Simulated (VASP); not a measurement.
# CdTe: convergence, energy along a vibration (SMASS = -2)

CdTe, atoms displaced along the mode, 2 atoms in the cell. PBEsol, energy along a line of displacements; PAW potentials Te, Cd (PBE set). VASP 6.6.1.

Wanted: harmonic frequency within 1 %.

Mode: optical mode at Gamma along [111].

POSCAR of the starting run:
```
CdTe
1.0
    0.0000000000      3.2050000000      3.2050000000
    3.2050000000      0.0000000000      3.2050000000
    3.2050000000      3.2050000000      0.0000000000
Te Cd
1 1
Direct
    0.2466251447      0.2466251447      0.2466251447
    0.0038307643      0.0038307643      0.0038307643

    0.0054082056   0.0054082056   0.0054082056
   -0.0061387998  -0.0061387998  -0.0061387998
```

The series start from k mesh: 4 × 4 × 4; Cutoff (eV): 360; Step along the mode (Å): 0.02; Electronic threshold (eV): 1e-7; Precision and projection: Accurate, reciprocal space. Each series keeps the choices made before it, and each single choice may use up half of a tolerance.

## k mesh

| k mesh | Harmonic frequency (THz) | Time (s) |
|---|---|---|
| 2 × 2 × 2 | 4.536 | 12 |
| 3 × 3 × 3 | 4.563 | 14 |
| 4 × 4 × 4 | 4.563 | 23 |
| 5 × 5 × 5 | 4.562 | 32 |
| 7 × 7 × 7 (reference) | 4.565 | 72 |

Chosen: 3 × 3 × 3, the loosest value from which every tighter one stays within half of the tolerance.

## Cutoff (eV)

| Cutoff (eV) | Harmonic frequency (THz) | Time (s) |
|---|---|---|
| 200 | 4.395 | 8.9 |
| 240 | 4.536 | 9.3 |
| 280 | 4.563 | 15 |
| 320 | 4.563 | 15 |
| 360 | 4.563 | 14 |
| 420 (reference) | 4.567 | 24 |

Chosen: 280.

## Electronic threshold (eV)

| Electronic threshold (eV) | Harmonic frequency (THz) | Time (s) |
|---|---|---|
| 0.001 | 4.556 | 15 |
| 0.0001 | 4.556 | 16 |
| 1e-5 | 4.557 | 15 |
| 1e-6 | 4.557 | 15 |
| 1e-7 | 4.557 | 22 |
| 1e-8 (reference) | 4.557 | 28 |

Chosen: 0.001.

## Precision and projection

| Precision and projection | Harmonic frequency (THz) | Time (s) |
|---|---|---|
| Accurate, reciprocal space | 4.556 | 15 |
| Normal, reciprocal space | 4.555 | 9.9 |
| Normal, Auto | 4.578 | 12 |

Chosen: Normal, reciprocal space, the fastest of those that stay within half of the tolerance.

Also changed on the way: Step along the mode (Å): 0.08.

## All choices together

| Input | Harmonic frequency (THz) | Time (s) |
|---|---|---|
| defaults on a coarse mesh (naive) | 4.524 | 3.2 |
| chosen settings | 4.555 | 9.9 |
| reference settings throughout | 4.568 | 139 |

The tolerance is met.

## The input

INCAR:
```
ALGO = Normal
EDIFF = 0.001
ENCUT = 280
GGA = PS
IBRION = 0
ISMEAR = 0
ISYM = 0
KPAR = 2
LASPH = True
LCHARG = False
LREAL = False
LWAVE = False
NELMIN = 4
NSW = 9
POTIM = 1
PREC = Normal
SIGMA = 0.03
SMASS = -2
```

KPOINTS:
```
Automatic mesh
0
Gamma
  3 3 3
  0 0 0
```

POSCAR:
```
CdTe
1.0
    0.0000000000      3.2050000000      3.2050000000
    3.2050000000      0.0000000000      3.2050000000
    3.2050000000      3.2050000000      0.0000000000
Te Cd
1 1
Direct
    0.2365005788      0.2365005788      0.2365005788
    0.0153230571      0.0153230571      0.0153230571

    0.0216328225   0.0216328225   0.0216328225
   -0.0245551991  -0.0245551991  -0.0245551991
```

Commands:
```
cat potpaw_PBE.64/Te/POTCAR potpaw_PBE.64/Cd/POTCAR > POTCAR
mpirun -np 2 vasp_std > vasp.out
```

The naive input happens to agree within the tolerance here, in 3.2 s.

Limits: NELMIN = 4 forces that many electronic steps, so a loose EDIFF looks better here than it is.

The chosen input took VASP 6.6.1 9.9 s on 2 cores (Intel Xeon Platinum 8488C (Sapphire Rapids)), a shared host.
